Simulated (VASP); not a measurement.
# Nb2SnC (P6_3/mmc) in VASP: further runs

Runs on Nb2SnC. Level: PBEsol. Tasks: single point.

All numbers are computed with VASP 6.6.1; they aren't measurements. Logs are shortened: lines on timing, memory, paths and dates and some standing lists are left out, and cuts for length are marked.

### Step 1. The cell of the first run

It takes space group P6_3/mmc (No. 194, hexagonal). Conventional cell: a = 3.197 Å, b = 3.197 Å, c = 13.635 Å, α = 90.00°, β = 90.00°, γ = 120.00°. Within 2.9 Å of Nb (site symmetry 3m) lie 3 C at 2.17 Å. Within 3.8 Å of Sn (site symmetry -6m2) lie 6 Nb at 2.92 Å and 6 Sn at 3.20 Å. C (site symmetry -3m) has 6 Nb at 2.17 Å within 2.9 Å.

### Step 2. Single point, PBEsol (volume scaled by 0.97, then relaxed in part)

File INCAR:

```
  ALGO = Normal
  EDIFF = 1E-6
  ENCUT = 520
  GGA = PS
  ISIF = 2
  ISMEAR = 0
  LASPH = T
  LCHARG = F
  LREAL = F
  LWAVE = F
  NBANDS = 54
  NELM = 100
  PREC = Accurate
  SIGMA = 0.1
```

File KPOINTS:

```
k-points
0
Gamma
  12 12 4
```

File POSCAR:

```
Nb2SnC
1.0
    3.1966021666      0.0000000000      0.0000000000
   -1.5983010833      2.7683386821      0.0000000000
    0.0000000000      0.0000000000     13.6345464654
Nb Sn C
4 2 2
Direct
    0.3333333333      0.6666666667      0.0839080762
    0.3333333333      0.6666666667      0.4160919238
    0.6666666667      0.3333333333      0.5839080762
    0.6666666667      0.3333333333      0.9160919238
    0.3333333333      0.6666666667      0.7500000000
    0.6666666667      0.3333333333      0.2500000000
    0.0000000000      0.0000000000      0.0000000000
    0.0000000000      0.0000000000      0.5000000000
```

Potentials or basis: VASP PAW PBE potentials, release 64 (Nb_sv, Sn_d, C).

Launch:

```bash
$ cat potpaw_PBE.64/Nb_sv/POTCAR potpaw_PBE.64/Sn_d/POTCAR potpaw_PBE.64/C/POTCAR > POTCAR
$ mpirun -np 1 vasp_std > vasp.out
```

OUTCAR:

```text
EDIFF = 1E-6
   ENCUT = 520
   GGA = PS
   ISIF = 2
   ISMEAR = 0
   LASPH = T
   LREAL = F
   NELM = 100
   PREC = Accurate

 ion  position               nearest neighbor table
   1  0.333  0.667  0.084-   7 2.17   7 2.17   7 2.17   6 2.92   6 2.92   6 2.92   4 2.94   4 2.94
                             4 2.94
   2  0.333  0.667  0.416-   8 2.17   8 2.17   8 2.17   6 2.92   6 2.92   6 2.92   3 2.94   3 2.94
                             3 2.94
   3  0.667  0.333  0.584-   8 2.17   8 2.17   8 2.17   5 2.92   5 2.92   5 2.92   2 2.94   2 2.94
                             2 2.94
   4  0.667  0.333  0.916-   7 2.17   7 2.17   7 2.17   5 2.92   5 2.92   5 2.92   1 2.94   1 2.94
                             1 2.94
   5  0.333  0.667  0.750-   3 2.92   4 2.92   3 2.92   4 2.92   3 2.92   4 2.92
   6  0.667  0.333  0.250-   1 2.92   2 2.92   1 2.92   2 2.92   1 2.92   2 2.92
   7  0.000  0.000  0.000-   1 2.17   4 2.17   4 2.17   1 2.17   4 2.17   1 2.17
   8  0.000  0.000  0.500-   2 2.17   3 2.17   3 2.17   2 2.17   3 2.17   2 2.17

  LATTYP: Found a hexagonal cell.
 ALAT       =     3.1966021666
 C/A-ratio  =     4.2653247901

  Lattice vectors:

 A1 = (   3.1966021666,   0.0000000000,   0.0000000000)
 A2 = (  -1.5983010833,   2.7683386821,   0.0000000000)
 A3 = (   0.0000000000,   0.0000000000,  13.6345464654)

Analysis of symmetry for initial positions (statically):
=====================================================================
 Subroutine PRICEL returns:
 Original cell was already a primitive cell.

 Routine SETGRP: Setting up the symmetry group for a
 hexagonal supercell.

 Subroutine GETGRP returns: Found 24 space group operations
 (whereof 12 operations were pure point group operations)
 out of a pool of 24 trial point group operations.

The static configuration has the point symmetry D_3d.
 The point group associated with its full space group is D_6h.

Analysis of symmetry for dynamics (positions and initial velocities):
=====================================================================
 Subroutine PRICEL returns:
 Original cell was already a primitive cell.

 Routine SETGRP: Setting up the symmetry group for a
 hexagonal supercell.

 Subroutine GETGRP returns: Found 24 space group operations
 (whereof 12 operations were pure point group operations)
 out of a pool of 24 trial point group operations.

The dynamic configuration has the point symmetry D_3d.
 The point group associated with its full space group is D_6h.

 Subroutine INISYM returns: Found 24 space group operations
 (whereof 12 operations are pure point group operations),
 and found     1 'primitive' translations

----------------------------------------------------------------------------------------

                                     Primitive cell

  volume of cell :     120.6559

  direct lattice vectors                    reciprocal lattice vectors
     3.196602167  0.000000000  0.000000000     0.312832172  0.180613739  0.000000000
    -1.598301083  2.768338682  0.000000000     0.000000000  0.361227478  0.000000000
     0.000000000  0.000000000 13.634546465     0.000000000  0.000000000  0.073343107

  length of vectors
     3.196602167  3.196602167 13.634546465     0.361227478  0.361227478  0.073343107

  position of ions in fractional coordinates (direct lattice)
     0.333333333  0.666666667  0.083908076
     0.333333333  0.666666667  0.416091924
     0.666666667  0.333333333  0.583908076
     0.666666667  0.333333333  0.916091924
     0.333333333  0.666666667  0.750000000
     0.666666667  0.333333333  0.250000000
     0.000000000  0.000000000  0.000000000
     0.000000000  0.000000000  0.500000000

  ion indices of the primitive-cell ions
   primitive index   ion index
                 1           1
                 2           2
                 3           3
                 4           4
                 5           5
                 6           6
                 7           7
                 8           8

----------------------------------------------------------------------------------------

 KPOINTS: k-points

Automatic generation of k-mesh.
 Grid dimensions read from file:
 generate k-points for:   12   12    4

 Generating k-lattice:

  Cartesian coordinates                     Fractional coordinates (reciprocal lattice)
     0.026069348  0.015051145  0.000000000     0.083333333 -0.000000000  0.000000000
     0.000000000  0.030102290  0.000000000     0.000000000  0.083333333  0.000000000
     0.000000000  0.000000000  0.018335777     0.000000000  0.000000000  0.250000000

  Length of vectors
     0.030102290  0.030102290  0.018335777

  Shift w.r.t. Gamma in fractional coordinates (k-lattice)
     0.000000000  0.000000000  0.000000000

 Subroutine IBZKPT returns following result:
 ===========================================

 Found     57 irreducible k-points:

 Following reciprocal coordinates:
            Coordinates               Weight
  0.000000  0.000000  0.000000      1.000000
  0.083333  0.000000  0.000000      6.000000
  0.166667  0.000000  0.000000      6.000000
  0.250000  0.000000  0.000000      6.000000
  0.333333  0.000000  0.000000      6.000000
  0.416667  0.000000  0.000000      6.000000
[... 16 lines left out ...]
  0.250000  0.000000  0.250000     12.000000
  0.333333  0.000000  0.250000     12.000000
 [... further k-points ...]
   k-points           NKPTS =     57   k-points in BZ     NKDIM =     57   number of bands    NBANDS=     54
   number of dos      NEDOS =    301   number of ions     NIONS =      8
   total plane-waves  NPLWV =  62208
   dimension x,y,z NGX =    24 NGY =   24 NGZ =  108
   dimension x,y,z NGXF=    48 NGYF=   48 NGZF=  216
   ions per type =               4   2   2
   NGX,Y,Z   is equivalent  to a cutoff of  12.48, 12.48, 13.17 a.u.
   NGXF,Y,Z  is equivalent  to a cutoff of  24.96, 24.96, 26.34 a.u.
 SYSTEM =  unknown system
   PREC   = accura    normal or accurate (medium, high low for compatibility)
   ISTART =      0    job   : 0-new  1-cont  2-samecut
   ICHARG =      2    charge: 1-file 2-atom 10-const
   ISPIN  =      1    spin polarized calculation?
   LNONCOLLINEAR =      F non collinear calculations
   LSORBIT =      F    spin-orbit coupling
   LASPH  =      T    aspherical Exc in radial PAW
   ENCUT  =  520.0 eV  38.22 Ry    6.18 a.u.   5.94  5.94 25.35*2*pi/ulx,y,z
   NELM   =    100;   NELMIN=  2; NELMDL= -5     # of ELM steps
   EDIFF  = 0.1E-05   stopping-criterion for ELM
   LREAL  =      F    real-space projection
   EDIFFG = 0.1E-04   stopping-criterion for IOM
   NSW    =      0    number of steps for IOM
   IBRION =     -1    ionic relax: 0-MD 1-quasi-New 2-CG
   NFREE  =      0    steps in history (QN), initial steepest desc. (CG)
   ISIF   =      2    stress and relaxation
   ISYM   =      2    0-nonsym 1-usesym 2-fastsym
   POTIM  = 0.5000    time-step for ionic-motion
   TEBEG  =    0.0;   TEEND  =   0.0 temperature during run
   PSTRESS=    0.0 pullay stress
   NELECT =      88.0000    total number of electrons
   NUPDOWN=      -1.0000    fix difference up-down
   EMIN   =  10.00;   EMAX   =-10.00  energy-range for DOS
   EFERMI =   0.00;   METHOD = LEGACY
   ISMEAR =     0;   SIGMA  =   0.10  broadening in eV -4-tet -1-fermi 0-gaus
   EFERMI_NEDOS =   21; number of points for ismear=-14 and -15
   IALGO  =     38    algorithm
   IMIX   =      4    mixing-type and parameters
     AMIX     =   0.40;   BMIX     =  1.00
     AMIX_MAG =   1.60;   BMIX_MAG =  1.00
  volume/ion in A,a.u.               =      15.08       101.78
  Fermi-wavevector in a.u.,A,eV,Ry     =   1.473622  2.784743 29.545909  2.171563
  Thomas-Fermi vector in A             =   2.588493
   LORBIT       =      0    0 simple, 1 ext, 2 COOP (PROOUT), +10 PAW based schemes
   GGA     = PS    functional components
   LHFCALC =     F    Hartree Fock is set to
   AEXX    =    0.0000 exact exchange contribution
   IVDW    =     0    specifies the selected vdW correction
   LEPSILON=     F    determine dielectric tensor
   LRPA    =     F    only Hartree local field effects (RPA)
 non-spin polarized calculation
 Gauss-broadening in eV      SIGMA  =   0.10
  energy-cutoff  :      520.00
  volume of cell :      120.66
 maximum number of plane-waves:      3288
 NGX is ok and might be reduce to    24
   NGX = 11   NGY = 11   NGZ = 51

 number of electron      87.9999996 magnetization

 Free energy of the ion-electron system (eV)
  ---------------------------------------------------
  ext. energy  EPLUGINS =         0.00000000
  ---------------------------------------------------
  free energy    TOTEN  =       -75.77544369 eV

  energy without entropy =      -75.75394951  energy(sigma->0) =      -75.76469660

 E-fermi :  12.1186     XC(G=0): -12.6138

 val. band max:       12.1050769299   @ k =   0.3333   0.0833   0.2500
 cond. band min:      12.1237762564   @ k =   0.3333   0.0833   0.0000
 fundamental gap:      0.0186993265
 Fermi energy:        12.1185867297

 k-point     1 :       0.0000    0.0000    0.0000
  band No.  band energies     occupation
      1     -43.0390      2.00000
      2     -43.0387      2.00000
      3     -42.9119      2.00000
      4     -42.9116      2.00000
      5     -19.6022      2.00000
      6     -19.5918      2.00000
[... 46 lines left out ...]
     53      15.1698      0.00000
     54      15.2337      0.00000

 k-point     2 :       0.0833    0.0000    0.0000
  band No.  band energies     occupation
      1     -43.0329      2.00000
      2     -43.0327      2.00000
      3     -42.9096      2.00000
      4     -42.9094      2.00000
      5     -19.5914      2.00000
      6     -19.5819      2.00000
[... 46 lines left out ...]
     53      15.5886      0.00000
     54      15.7744      0.00000
[... 1195 lines left out ...]
     53      15.0236      0.00000
     54      15.1497      0.00000

 k-point    24 :       0.3333    0.0000    0.2500
  band No.  band energies     occupation
      1     -42.9653      2.00000
      2     -42.9652      2.00000
      3     -42.8917      2.00000
      4     -42.8916      2.00000
      5     -19.5417      2.00000
      6     -19.5406      2.00000
[... 46 lines left out ...]
     53      14.8462      0.00000
     54      14.9648      0.00000

 [... further k-points ...]
[... 5 lines left out ...]
  --------------------------------------------------------------------------------------
  -------------------------------------------------------------------------------------
  Total        4.1302907      4.1302907      4.1206688      0.0000000      0.0000000      0.0000000
  in kB       54.8457146     54.8457146     54.7179453      0.0000000      0.0000000      0.0000000
  external PRESSURE =      54.8031248 kB  Pullay stress =       0.0000000 kB

 VOLUME and BASIS-vectors are now :
 -----------------------------------------------------------------------------
  energy-cutoff  :      520.00
  volume of cell :      120.66
      direct lattice vectors                 reciprocal lattice vectors
     3.196602167  0.000000000  0.000000000     0.312832172  0.180613739  0.000000000
    -1.598301083  2.768338682  0.000000000     0.000000000  0.361227478  0.000000000
     0.000000000  0.000000000 13.634546465     0.000000000  0.000000000  0.073343107

 POSITION                                       TOTAL-FORCE (eV/Angst)
 -----------------------------------------------------------------------------------
     -0.00000      1.84556      1.14405         0.000000     -0.000000     -0.015483
     -0.00000      1.84556      5.67322         0.000000     -0.000000      0.015483
      1.59830      0.92278      7.96132         0.000000      0.000000     -0.015483
      1.59830      0.92278     12.49050         0.000000      0.000000      0.015483
     -0.00000      1.84556     10.22591        -0.000000      0.000000      0.000000
      1.59830      0.92278      3.40864         0.000000     -0.000000      0.000000
      0.00000      0.00000      0.00000        -0.000000     -0.000000      0.000000
      0.00000      0.00000      6.81727        -0.000000     -0.000000      0.000000
 -----------------------------------------------------------------------------------
    total drift:                               -0.000001      0.000000     -0.000000

  FREE ENERGIE OF THE ION-ELECTRON SYSTEM (eV)
  ---------------------------------------------------
  free  energy   TOTEN  =       -75.7754436911 eV

  energy  without entropy=      -75.7539495103  energy(sigma->0) =      -75.76469660
```

Wall time 6.4 min (1 thread of Intel Xeon Platinum 8375C at 2.90GHz (Ice Lake), shared host); peak memory 0.44 GiB.

What came out:

| Item | Value |
| --- | --- |
| Free energy | -75.7754 eV |
| Pressure | 5.5 GPa |
| Largest force | 0.015 eV/Å |
| Band gap on the k mesh | zero (band 44 reaches 13.08 eV, above the bottom of band 45 at 11.34 eV) |

Forces on the atoms (eV/Å):
```
Nb   0.000  0.000 -0.015
Nb   0.000  0.000  0.015
Nb   0.000  0.000 -0.015
Nb   0.000  0.000  0.015
Sn   0.000  0.000  0.000
Sn   0.000  0.000  0.000
C    0.000  0.000  0.000
C    0.000  0.000  0.000
```

Levels at points of the mesh, in eV from the Fermi level:
| k point | band 40 | band 41 | band 42 | band 43 | band 44 | band 45 | band 46 | band 47 | band 48 | band 49 |
| --- | --- | --- | --- | --- | --- | --- | --- | --- | --- | --- |
| (0.00, 0.00, 0.00) | -0.86 | -0.86 | -0.84 | -0.84 | -0.62 | 0.53 | 0.53 | 0.80 | 0.80 | 2.03 |
| (0.50, 0.00, 0.00) | -3.29 | -2.61 | -2.53 | 0.57 | 0.85 | 1.49 | 1.57 | 1.81 | 2.15 | 2.23 |
| (0.00, 0.00, 0.50) | -0.85 | -0.85 | -0.85 | -0.73 | -0.73 | 0.66 | 0.66 | 0.66 | 0.66 | 2.04 |
| (0.50, 0.00, 0.50) | -3.30 | -2.57 | -2.57 | 0.91 | 0.91 | 1.19 | 1.19 | 2.09 | 2.09 | 2.35 |

Caveat: the PAW data sets were made with another functional, which shifts forces and pressure a little; spin-orbit coupling is left out, which moves the levels of the heavy elements.

[end of part 1 of 4]
